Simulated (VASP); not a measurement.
Input of a VASP 6.6.1 run:

Contents of INCAR:

```
ALGO = Normal
EDIFF = 1E-6
ENCUT = 520
GGA = CA
ISIF = 2
ISMEAR = 0
LASPH = True
LCHARG = False
LREAL = False
LWAVE = False
NBANDS = 30
NELM = 100
PREC = Accurate
SIGMA = 0.1
```

Contents of KPOINTS:

```
k-points
0
Gamma
  3 3 3
```

Contents of POSCAR:

```
CsGeI3
1.0
    4.1790992358      2.4128040687      3.5366000000
   -4.1790992358      2.4128040687      3.5366000000
    0.0000000000     -4.8256081375      3.5366000000
Cs Ge I
1 1 3
Direct
    0.0100000000      0.0100000000      0.0100000000
    0.5394300000      0.5394300000      0.5394300000
    0.5069300000      0.9987400000      0.5069300000
    0.5069300000      0.5069300000      0.9987400000
    0.9987400000      0.5069300000      0.5069300000
```

Potentials or basis: VASP PAW LDA potentials, release 64 (Cs_sv, Ge_d, I).

Launch:

```sh
$ cat potpaw_LDA.64/Cs_sv/POTCAR potpaw_LDA.64/Ge_d/POTCAR potpaw_LDA.64/I/POTCAR > POTCAR
$ mpirun -np 1 vasp_std > vasp.out
```

Q: Estimate the largest force.

A: 0.282 eV/Å.

Q: Predict the pressure.

A: -1.7 GPa.

Forces on the atoms (eV/Å):
```
Cs   0.000  0.000  0.006
Ge   0.000  0.000 -0.282
I   -0.115  0.066  0.092
I    0.000 -0.133  0.092
I    0.115  0.066  0.092
```

The LDA single point behind this (5 atoms in its input) needed 32 s on one MPI rank of Intel Xeon Platinum 8488C (Sapphire Rapids). The host was shared with other jobs.
